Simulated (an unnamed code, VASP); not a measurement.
## HfS2: VASP beside the unnamed code

One calculation is typed for both programs; each brings its own data sets. How far apart do they land? The structure shown is the start of the unnamed-code relaxation below; VASP solves that cell, so the two are compared at the walk's first step.

Calculated with the unnamed code; plane waves, with VASP 6.6.1 beside it; PBE with D3(BJ).

## 1. The structure

It takes space group P-3m1 (No. 164, trigonal). The conventional cell has a = 3.606 Å, b = 3.606 Å, c = 5.826 Å, α = 90.00°, β = 90.00°, γ = 120.00°. Nearest to S lie 3 Hf at 2.55 Å. Hf has 6 S at 2.55 Å nearest. Farther neighbours and most contacts between anions are not listed.

## 2. The unnamed code: relaxation, PBE with D3(BJ)

The unnamed code runs on its PAW soft_1 files.

The two programs are compared at the cell with which this relaxation starts, whose forces are those of its first step.

Input file input.yaml:

```yaml
crystal:
  lattice:
    - [3.6056768434, 0.0, 0.0]
    - [-1.8028384217, 3.1226077443, 0.0]
    - [0.0, 0.0, 5.8257957806]
  atoms:
    - { symbol: S, position: [0.6666666667, 0.3333333333, 0.747481066] }
    - { symbol: S, position: [0.3333333333, 0.6666666667, 0.252518934] }
    - { symbol: Hf, position: [0.0, 0.0, 0.0] }
kpoints:
  mp_grid: { grid: [12, 12, 8] }
hamiltonian:
  xc: pbe
  dispersion: d3bj
  pseudopotentials: { kind: paw, paw: { folder: soft_1 } }
scf:
  occupations: { method: gaussian, width: 0.02 }
output:
  forces: true
  stress: true
  eigenvalues: true
relax:
  adjacent_minimum: "off"
  f_tol: 0.001
  max_steps: 60
  cell: { stress_tol: 0.01, fix: [c, angles] }
```

Command:

```bash
$ dft run input.yaml --threads 4 --pin off --max-ram 10240MiB --backend cpu --events-out ev --progress --plain --runs-dir out
```

Numbers of over 12 decimals in the logs are rounded to 6 here.

What it wrote:

```text
Warning: crystal.symmetry: narrowed to the stabiliser of the fixed cell quantities (relax.cell.fix) — unitary ops 12 → 4. The narrowing is safe, since a smaller group never makes results wrong: the run goes on under it, on as many k-points as the starting group would need, or more. Excluded: 8 operations that would move a fixed cell quantity at a test strain (relax.cell.fix fixes c, alpha, beta, gamma). The cell can leave their symmetry as it relaxes.
Engine: dft, aarch64-unknown-linux-gnu
Pseudopotentials: kind: paw
Pseudopotential: S, paw, valence charge 6, recommended cutoff 420 eV (normal), soft_1/S.paw
Pseudopotential: Hf, paw, valence charge 26, recommended cutoff 420 eV (normal), soft_1/Hf.paw
Functional definition: PBE
  parameter kappa = 0.804
  parameter beta = 0.066725
  exchange = pbe_x(kappa = kappa, mu = beta*pi^2/3)
  correlation = pbe_c(beta = beta)
Crystal: 3 atoms, lattice volume = 65.593 Å³
Basis set: ecut = 420 eV, 1267 PW (Γ), exchange–correlation on 50×50×80 points (8 copies of the dense FFT grid, shifted against one another)
Bands: 23, of which v1, the nominal top of the filled ones, is band 19 counted from 1 (18 counted from 0)
Symmetry: 4 space group operations
k-points: 320 of 1152
Non-local potential: S, projectors of the file, l = 0: 2, l = 1: 2, l = 2: 1
Non-local potential: Hf, projectors of the file, l = 0: 3, l = 1: 2, l = 2: 2, l = 3: 3
PAW form: soft (Blöchl's): semilocal exchange-correlation on the pseudo side does not see the compensation charge
PAW one-centre angular grid: S, 110 points (default); XC on 64 Gauss nodes
PAW one-centre angular grid: Hf, 590 points (default); XC on 64 Gauss nodes
Initial density: superposition of atomic densities (chi_scale 0.1, normalization cell, long waves kept (reshape's long-wave potential 0.07 eV rms))
Initial wavefunctions: pseudopotential atomic-orbital guess
Functional: x = pbe(κ = 0.804, μ = 0.219515), c = pbe(β = 0.066725)
SCF iter   1: F=—  HF=-17533.597588 eV  |F-HF|=—  |Δ(HF+E_count)|=         —  Δρ=6.16e-2  dr2=7.51e0  ethr=3.10e-3  ⟨swp⟩=6.1  Hψ=34923  notcnv=0
preconditioner: auto → Resta (q_TF=auto, 2.491 Å⁻¹)  ε∞=5.1  [insulator: Δε(μ)=0.264 eV  Ē_g=12.368 eV  σ=0.020 eV  W_gap=1.00  n_scr=22 (ndim 8)  ℏωp=25.1 eV  f_vac=0.016  D(μ)=0.00/eV (n_scr^D=0)  ε∞_Penn≈5.1]
SCF iter   2: F=—  HF=-17532.196102 eV  |F-HF|=—  |Δ(HF+E_count)|=    1.40e0  Δρ=2.43e-2  dr2=6.29e-1  ethr=3.10e-3  ⟨swp⟩=3.1  Hψ=17187  notcnv=0
SCF iter   3: F=—  HF=-17532.027077 eV  |F-HF|=—  |Δ(HF+E_count)|=   1.69e-1  Δρ=1.22e-2  dr2=1.40e-1  ethr=1.65e-3  ⟨swp⟩=2.0  Hψ=13428  notcnv=0
SCF iter   4: F=—  HF=-17532.001316 eV  |F-HF|=—  |Δ(HF+E_count)|=   2.58e-2  Δρ=5.76e-3  dr2=2.20e-2  ethr=3.68e-4  ⟨swp⟩=2.8  Hψ=15009  notcnv=0
SCF iter   5: F=—  HF=-17532.002565 eV  |F-HF|=—  |Δ(HF+E_count)|=   1.25e-3  Δρ=1.96e-3  dr2=2.60e-3  ethr=5.78e-5  ⟨swp⟩=2.0  Hψ=13343  notcnv=0
SCF iter   6: F=—  HF=-17532.004042 eV  |F-HF|=—  |Δ(HF+E_count)|=   1.48e-3  Δρ=4.45e-4  dr2=1.63e-4  ethr=6.84e-6  ⟨swp⟩=2.0  Hψ=13442  notcnv=0
SCF iter   7: F=—  HF=-17532.004326 eV  |F-HF|=—  |Δ(HF+E_count)|=   2.84e-4  Δρ=1.17e-4  dr2=1.67e-5  ethr=4.30e-7  ⟨swp⟩=2.0  Hψ=13536  notcnv=0
SCF iter   8: F=—  HF=-17532.004416 eV  |F-HF|=—  |Δ(HF+E_count)|=   8.92e-5  Δρ=3.03e-5  dr2=6.53e-7  ethr=4.38e-8  ⟨swp⟩=2.0  Hψ=12162  notcnv=0
SCF iter   9: F=-17532.004417 eV  HF=-17532.004417 eV  |F-HF|=1.35e-7  |Δ(HF+E_count)|=   1.44e-6  Δρ=9.03e-6  dr2=7.43e-8  ethr=2.63e-10  ⟨swp⟩=8.4  Hψ=41839  notcnv=0
SCF 1 converged in 9 iterations: F = -17532.004417 eV  dr2 = 7.43e-8
  greatest PAW one-centre occupation: 0.999 electrons in one spin orbital (limit 2), on the Hf atom at site 2 (counted from 0), in its partial waves of l = 0
relax step   1: F+E_penalty+E_count = -17532.00441708 eV  Δ(F+E_penalty+E_count) = +0.000e0 eV  max|allowed force component| = 1.612e-1 eV/Å  Δτ_max = 0.0000 Å  P = -0.921 GPa  Ω = 65.593 Å³  fix = [c, alpha, beta, gamma]  reactions: c -1.411 GPa; alpha +0.000, beta -0.000, gamma +0.000 GPa/rad  (9 SCF iters, dr2 threshold 1.00e-7 eV, accepted)
[...]
relax step   3: F+E_penalty+E_count = -17532.00648171 eV  Δ(F+E_penalty+E_count) = -2.065e-3 eV  max|allowed force component| = 6.763e-4 eV/Å  Δτ_max = 0.0121 Å  P = -0.147 GPa  Ω = 65.552 Å³  energy of the carried Pulay correction = +8.368e-6 eV  fix = [c, alpha, beta, gamma]  reactions: c -0.398 GPa; alpha -0.000, beta +0.000, gamma -0.000 GPa/rad  (10 SCF iters, accepted)
[...]
relax step   4: F+E_penalty+E_count = -17532.00648565 eV  Δ(F+E_penalty+E_count) = -3.942e-6 eV  max|allowed force component| = 3.521e-5 eV/Å  Δτ_max = 0.0001 Å  P = -0.131 GPa  Ω = 65.538 Å³  energy of the carried Pulay correction = +1.139e-5 eV  fix = [c, alpha, beta, gamma]  reactions: c -0.392 GPa; alpha -0.000, beta +0.000, gamma -0.000 GPa/rad  (5 SCF iters, dr2 threshold 1.17e-9 eV, accepted)
[...]
relax step   5: F+E_penalty+E_count = -17532.00647159 eV  Δ(F+E_penalty+E_count) = +1.406e-5 eV  max|allowed force component| = 4.990e-5 eV/Å  Δτ_max = 0.0000 Å  P = -0.130 GPa  Ω = 65.538 Å³  fix = [c, alpha, beta, gamma]  reactions: c -0.391 GPa; alpha +0.000, beta -0.000, gamma +0.000 GPa/rad  stress off target by 6.72e-4 GPa on what of the cell is left free  SCF on the basis re-selected at this cell (its energy is not comparable with the rows above)  (9 SCF iters)
basis re-selected at this cell: Δ(F+E_penalty+E_count) = +1.406e-5 eV, ΔP = +0.001 GPa vs the last step (what re-selecting the basis moved, of the pressure what is left beyond the Pulay correction that the steps carried, after the strain that the cell walked since its last selection, with what the two solves' SCF thresholds leave and, on support functions, any second-order correction that the steps lacked; it is no m [...]
SCF converged after 9 iterations
Free energy (F): -17532.006472 eV
Harris-Foulkes:  -17532.006472 eV  (|F-HF|=3.64e-12)
Internal energy: -17532.006472 eV  (E = F + TS)
E sigma→0 (E₀):  -17532.006472 eV
Fermi energy:    9.315644 eV
--- Per-component energies (eV) ---
  E_band       = -218.701722
  E_kinetic    = 616.942813
  E_local      = -9362.681788  (includes V_loc(G=0)·N_el)
  E_nonlocal   = 130.102531
  E_hartree    = 4447.982175
  E_xc         = -444.225094
  E_vxc        = -420.014828  (∫ρ·V_xc dr)
  E_paw        = -8914.894854  (= ΣΔE_a)
  E_vpaw       = -79.014908  (= ΣTr[D̂ρ^β])
  E_aug_tail   = 0.000080  (compensation charges beyond the density's cutoff)
  E_ewald      = -4004.220292
  E_disp       = -1.012042  (pairwise vdW)
  E_smearing   = -0.000000  (= −TS)
  E_closure    = -0.000000  (closes the sum)
  Σ components = -17532.006472   (vs F -17532.006472, Δ=0.00e0)
--- Forces (eV/Å), atoms counted from 1 ---
  atom   1  S      0.00000000    -0.00000000    -0.00004990
  atom   2  S     -0.00000000     0.00000000     0.00004990
  atom   3  Hf     0.00000000     0.00000000     0.00000000
  max |Σ_I F_I| component: 0.00e0 eV/Å
--- Stress (GPa, compression-positive) ---
        0.000672      -0.000000      -0.000000
       -0.000000       0.000672       0.000000
        0.000000      -0.000000      -0.391402
  P = ⅓ Tr σ = -0.1300 GPa (-1.300 kbar)
--- Band table (eV; the first three rows and the last of 320) ---
  k-point 0: bands = [... 15 lower, 6.0354, 8.7494, 8.7494, 8.8633, 10.7777, 10.7777, 11.3147, 14.1038]
  k-point 1: bands = [... 15 lower, 6.0424, 8.5727, 8.7253, 8.7253, 10.7704, 10.7704, 11.4058, 14.1706]
  k-point 2: bands = [... 15 lower, 6.0595, 7.9161, 8.6678, 8.6678, 10.7526, 10.7526, 11.5409, 14.3392]
  k-point 319: bands = [... 15 lower, 6.1328, 6.3609, 7.7694, 7.9213, 9.7675, 12.8942, 13.0316, 14.4276]
--- Relaxed structure (4 steps of the walk, 3 accepted, 1 SCFs on fresh bases) ---
  F+E_penalty+E_count = -17532.00647159 eV   max|allowed force component| = 4.990e-5 eV/Å   (the final SCF, on the basis selected at the relaxed cell)
  cell:  # Å, volume = 65.5377 Å³
    - [3.604147, 0, 0]
    - [-1.802074, 3.121283, 0]
    - [0, 0, 5.8257957806]
  atoms:
    - { symbol: S, position: [0.666667, 0.333333, 0.749542] }
    - { symbol: S, position: [0.333333, 0.666667, 0.250458] }
    - { symbol: Hf, position: [0.0, 0.0, 0.0] }
```

Wall time 30 s (4 threads of Arm Neoverse V2, shared host); peak memory 0.66 GiB.

The column dr2 measures how far the density is from self-consistency, as an energy; F and HF (Harris–Foulkes) agree once it is small.

## 3. VASP: single point, PBE with D3(BJ), start cell, pair 1

The same cell, functional, mesh and smearing now go to VASP, with its own data sets.

Lines of VASP's logs that name or quote its potential files are left out.

Input file INCAR:

```
SYSTEM = HfS2
PREC = Accurate
ENCUT = 400
EDIFF = 1E-06
NELM = 120
ISMEAR = 0
SIGMA = 0.02
LREAL = .FALSE.
ALGO = Normal
GGA = PE
IVDW = 12
NBANDS = 17
LASPH = .TRUE.
LORBIT = 11
LWAVE = .FALSE.
LCHARG = .FALSE.
ISIF = 2
GGA_COMPAT = .FALSE.
EFERMI = MIDGAP
KPAR = 2
```

Input file POSCAR:

```
HfS2
1.0
    3.6056770000      0.0000000000      0.0000000000
   -1.8028380000      3.1226080000      0.0000000000
    0.0000000000      0.0000000000      5.8257960000
S Hf
2 1
Direct
    0.6666664284      0.3333332266      0.7474810309
    0.3333331341      0.6666664532      0.2525189691
    0.0000000000      0.0000000000      0.0000000000
```

Input file KPOINTS:

```
Automatic mesh
0
Gamma
12 12 8
0 0 0
```

PAW data sets: S and Hf_pv (PBE family, release 64).

Command:

```bash
$ mpirun -np 2 vasp_std
```

What it wrote:

```text
[banner, memory and clock lines left out]
running    2 mpi-ranks, on    1 nodes
 distrk:  each k-point on    1 cores,    2 groups
 distr:  one band on    1 cores,    1 groups

 POSCAR found type information on POSCAR S Hf
 POSCAR found :  2 types and       3 ions
 LDA part: xc-table for (Slater+PW92), standard interpolation
 POSCAR, INCAR and KPOINTS ok, starting setup
 FFT: planning ... GRIDC
 FFT: planning ... GRID_SOFT
 FFT: planning ... GRID
 WAVECAR not read
 entering main loop
       N       E                     dE             d eps       ncg     rms          rms(c)
DAV:   1     0.794392326467E+02    0.79439E+02   -0.95963E+03  4470   0.938E+02
DAV:   2    -0.201835514885E+02   -0.99623E+02   -0.97171E+02  5867   0.219E+02
DAV:   3    -0.246000161561E+02   -0.44165E+01   -0.44043E+01  5990   0.419E+01
DAV:   4    -0.246506631530E+02   -0.50647E-01   -0.50623E-01  6212   0.525E+00
DAV:   5    -0.246516663470E+02   -0.10032E-02   -0.10030E-02  6230   0.675E-01    0.491E+01
DAV:   6    -0.229670928042E+02    0.16846E+01   -0.47691E+00  5168   0.105E+01    0.367E+01
DAV:   7    -0.229219040957E+02    0.45189E-01   -0.15969E+00  6069   0.737E+00    0.347E+00
DAV:   8    -0.228737854944E+02    0.48119E-01   -0.21801E-01  5422   0.274E+00    0.176E+00
DAV:   9    -0.228697939043E+02    0.39916E-02   -0.28987E-02  5799   0.994E-01    0.629E-01
DAV:  10    -0.228699570814E+02   -0.16318E-03   -0.31755E-03  5688   0.307E-01    0.315E-01
DAV:  11    -0.228700238611E+02   -0.66780E-04   -0.15936E-04  5821   0.859E-02    0.237E-01
DAV:  12    -0.228700103129E+02    0.13548E-04   -0.50188E-05  5513   0.380E-02    0.299E-02
DAV:  13    -0.228700121474E+02   -0.18344E-05   -0.62071E-06  6023   0.146E-02    0.428E-03
DAV:  14    -0.228700123181E+02   -0.17074E-06   -0.41032E-07  3600   0.392E-03
   1 F= -.23881235E+02 E0= -.23881235E+02  d E =0.000000E+00
```

OUTCAR, selected parts (step 3):

```text
ion  position               nearest neighbor table
   1  0.667  0.333  0.747-   3 2.55   3 2.55   3 2.55
   2  0.333  0.667  0.253-   3 2.55   3 2.55   3 2.55
   3  0.000  0.000  0.000-   2 2.55   1 2.55   2 2.55   1 2.55   1 2.55   2 2.55

  LATTYP: Found a hexagonal cell.
 ALAT       =     3.6056770000
 C/A-ratio  =     1.6157287522

 Subroutine GETGRP returns: Found 12 space group operations
 (whereof 12 operations were pure point group operations)

The static configuration has the point symmetry D_3d.

 Found    131 irreducible k-points:

   k-points           NKPTS =    131   k-points in BZ     NKDIM =    131   number of bands    NBANDS=     17

   dimension x,y,z NGX =    24 NGY =   24 NGZ =   40
   dimension x,y,z NGXF=    48 NGYF=   48 NGZF=   80

   ENCUT  =  400.0 eV  29.40 Ry    5.42 a.u.   5.88  5.88  9.50*2*pi/ulx,y,z

   NELECT =      22.0000    total number of electrons

 k-points in reciprocal lattice and weights: Automatic mesh
   0.00000000  0.00000000  0.00000000       0.001
   0.08333333  0.00000000  0.00000000       0.005
   0.16666667  0.00000000  0.00000000       0.005
   0.25000000 -0.00000000  0.00000000       0.005
   0.33333333  0.00000000  0.00000000       0.005
   0.41666667 -0.00000000  0.00000000       0.005
   0.50000000 -0.00000000  0.00000000       0.003
   0.08333333  0.08333333  0.00000000       0.005
   0.16666667  0.08333333  0.00000000       0.010
[...]
0.33333333  0.25000000  0.50000000       0.010
   0.33333333  0.33333333  0.50000000       0.002

 average (electrostatic) potential at core
       1 -87.0165       2 -87.0165       3 -39.0343

 E-fermi :   4.0221

 k-point     1 :       0.0000    0.0000    0.0000
  band No.  band energies     occupation
    ...
      7       0.8240      2.00000
      8       0.8240      2.00000
      9       3.4647      2.00000
     10       3.4647      2.00000
     11       3.5757      2.00000
     12       5.5105      0.00000
     13       5.5105      0.00000
     14       5.9917      0.00000
     15       8.7647      0.00000
     16       8.7648      0.00000
    ...

 k-point     2 :       0.0833    0.0000    0.0000
  band No.  band energies     occupation
    ...
      7       0.7194      2.00000
      8       0.8656      2.00000
      9       2.9239      2.00000
     10       3.2553      2.00000
     11       3.5710      2.00000
     12       5.5235      0.00000
     13       5.7543      0.00000
     14       6.1204      0.00000
     15       8.5055      0.00000
     16       8.7633      0.00000
    ...

 k-point     3 :       0.1667    0.0000    0.0000
  band No.  band energies     occupation
    ...
      7       0.5038      2.00000
      8       0.9699      2.00000
      9       1.8513      2.00000
     10       2.8487      2.00000
     11       3.4123      2.00000
     12       5.3367      0.00000
     13       6.2434      0.00000
     14       6.4667      0.00000
     15       8.5555      0.00000
     16       8.8406      0.00000
    ...

 Edisp (eV)   -1.01122

  Total      -0.52831    -0.52831    -0.79144    -0.00000     0.00000    -0.00000
  in kB     -12.90438   -12.90438   -19.33160    -0.00000     0.00000    -0.00000
  external pressure =      -15.05 kB  Pullay stress =        0.00 kB

  energy-cutoff  :      400.00
  volume of cell :       65.59
      direct lattice vectors                 reciprocal lattice vectors
     3.605677000  0.000000000  0.000000000     0.277340427  0.160122520  0.000000000
    -1.802838000  3.122608000  0.000000000     0.000000000  0.320245128  0.000000000
     0.000000000  0.000000000  5.825796000     0.000000000  0.000000000  0.171650363

 POSITION                                       TOTAL-FORCE (eV/Angst)
 -----------------------------------------------------------------------------------
      1.80284      1.04087      4.35467        -0.000000      0.000000      0.226536
     -0.00000      2.08174      1.47112         0.000000      0.000000     -0.226536
      0.00000      0.00000      0.00000         0.000000      0.000000      0.000000
 -----------------------------------------------------------------------------------
    total drift:                                0.000524      0.000524     -0.000000

  FREE ENERGIE OF THE ION-ELECTRON SYSTEM (eV)
  ---------------------------------------------------
  free  energy   TOTEN  =       -23.8812349378 eV

  energy  without entropy=      -23.8812349378  energy(sigma->0) =      -23.88123494

 total charge
# of ion       s       p       d       tot
------------------------------------------
    1        1.344   2.421   0.000   3.765
    2        1.344   2.421   0.000   3.765
    3        0.310   6.523   1.437   8.270
--------------------------------------------------
tot          2.998  11.365   1.437  15.800

[... 3 further parts left out ...]
```

The run ends at a pressure of -1.50 GPa, with forces up to 0.23 eV/Å.

## 4. Differences

Known differences besides the potentials themselves: the data sets hold 38 valence electrons in the unnamed code (on its PAW soft_1 files) and 22 in VASP; the cutoff is 420 eV in the unnamed code and 400 eV in VASP. Total energies have different zeros and are not compared.

Forces (eV/Å; atoms numbered as in POSCAR):

| atom | unnamed code x, y, z | VASP x, y, z |
| --- | --- | --- |
| S1 | 0.000, 0.000, 0.161 | 0.000, 0.000, 0.227 |
| S2 | 0.000, 0.000, -0.161 | 0.000, 0.000, -0.227 |
| Hf3 | 0.000, 0.000, 0.000 | 0.000, 0.000, 0.000 |

The forces differ by 31 meV/Å r.m.s., which is 28.8 % of the r.m.s. force of 0.107 eV/Å (both taken over all components).

## 5. The unnamed code: relaxation, PBE with D3(BJ)

The two programs are compared at the cell with which this relaxation starts, whose forces are those of its first step. The cell compared in this pair holds 66.19 Å³, against 65.59 Å³ for the pair before.

The structure compared here is the start of the unnamed-code relaxation; VASP solves that cell, so the two are compared at the walk's first step.

input.yaml, the sections that differ from step 2:

```yaml
crystal:
  lattice:
    - [3.6041472058, 0.0, 0.0]
    - [-1.8020736029, 3.1212830392, 0.0]
    - [0.0, 0.0, 5.8834769269]
  atoms:
    - { symbol: S, position: [0.6666666666, 0.3333333334, 0.7495415434] }
    - { symbol: S, position: [0.3333333334, 0.6666666666, 0.2504584566] }
    - { symbol: Hf, position: [0.0, 0.0, 0.0] }
# kpoints, hamiltonian, scf, output, relax: as in step 2
```

Command:

```bash
$ dft run input.yaml --threads 4 --pin off --max-ram 10240MiB --backend cpu --events-out ev --progress --plain --runs-dir out
```

What it wrote:

```text
[...]
Crystal: 3 atoms, lattice volume = 66.187 Å³
Basis set: ecut = 420 eV, 1291 PW (Γ), exchange–correlation on 50×50×80 points (8 copies of the dense FFT grid, shifted against one another)
Bands: 23, of which v1, the nominal top of the filled ones, is band 19 counted from 1 (18 counted from 0)
Symmetry: 4 space group operations
k-points: 320 of 1152
[...]
k-point 319: bands = [... 15 lower, 6.0113, 6.2116, 7.6243, 7.7437, 9.6226, 12.7605, 12.8999, 14.2990]
--- Relaxed structure (4 steps of the walk, 3 accepted, 1 SCFs on fresh bases) ---
[...]
cell:  # Å, volume = 66.1430 Å³
    - [3.602962, 0, 0]
    - [-1.801481, 3.120257, 0]
    - [0, 0, 5.8834769269]
  atoms:
    - { symbol: S, position: [0.666667, 0.333333, 0.751634] }
    - { symbol: S, position: [0.333333, 0.666667, 0.248366] }
    - { symbol: Hf, position: [0, 0, 0] }
[key lines of the parts left out:]
SCF converged after 9 iterations
Free energy (F): -17532.004197 eV
Fermi energy:    9.148852 eV
P = ⅓ Tr σ = -0.2401 GPa (-2.401 kbar)
```

It took 30 s on 4 threads of Arm Neoverse V2, shared host; peak memory 0.67 GiB.

(Part 1 of 2 ends here.)

[Lines on the potential files, build, host, timing and source positions are cut from VASP's logs without a mark.]

[Logs are printed without paths, hosts, clocks, repeated set-up lines and the standing remarks that a program may print on its own settings, such as how far it seeks lower states.]

[Hosts, paths, dates, database ids (printed as entryN), source tags and the programs' standing remarks are cut or masked in the printed files.]

[VASP runs that did not converge can be left out without a line of their own.]
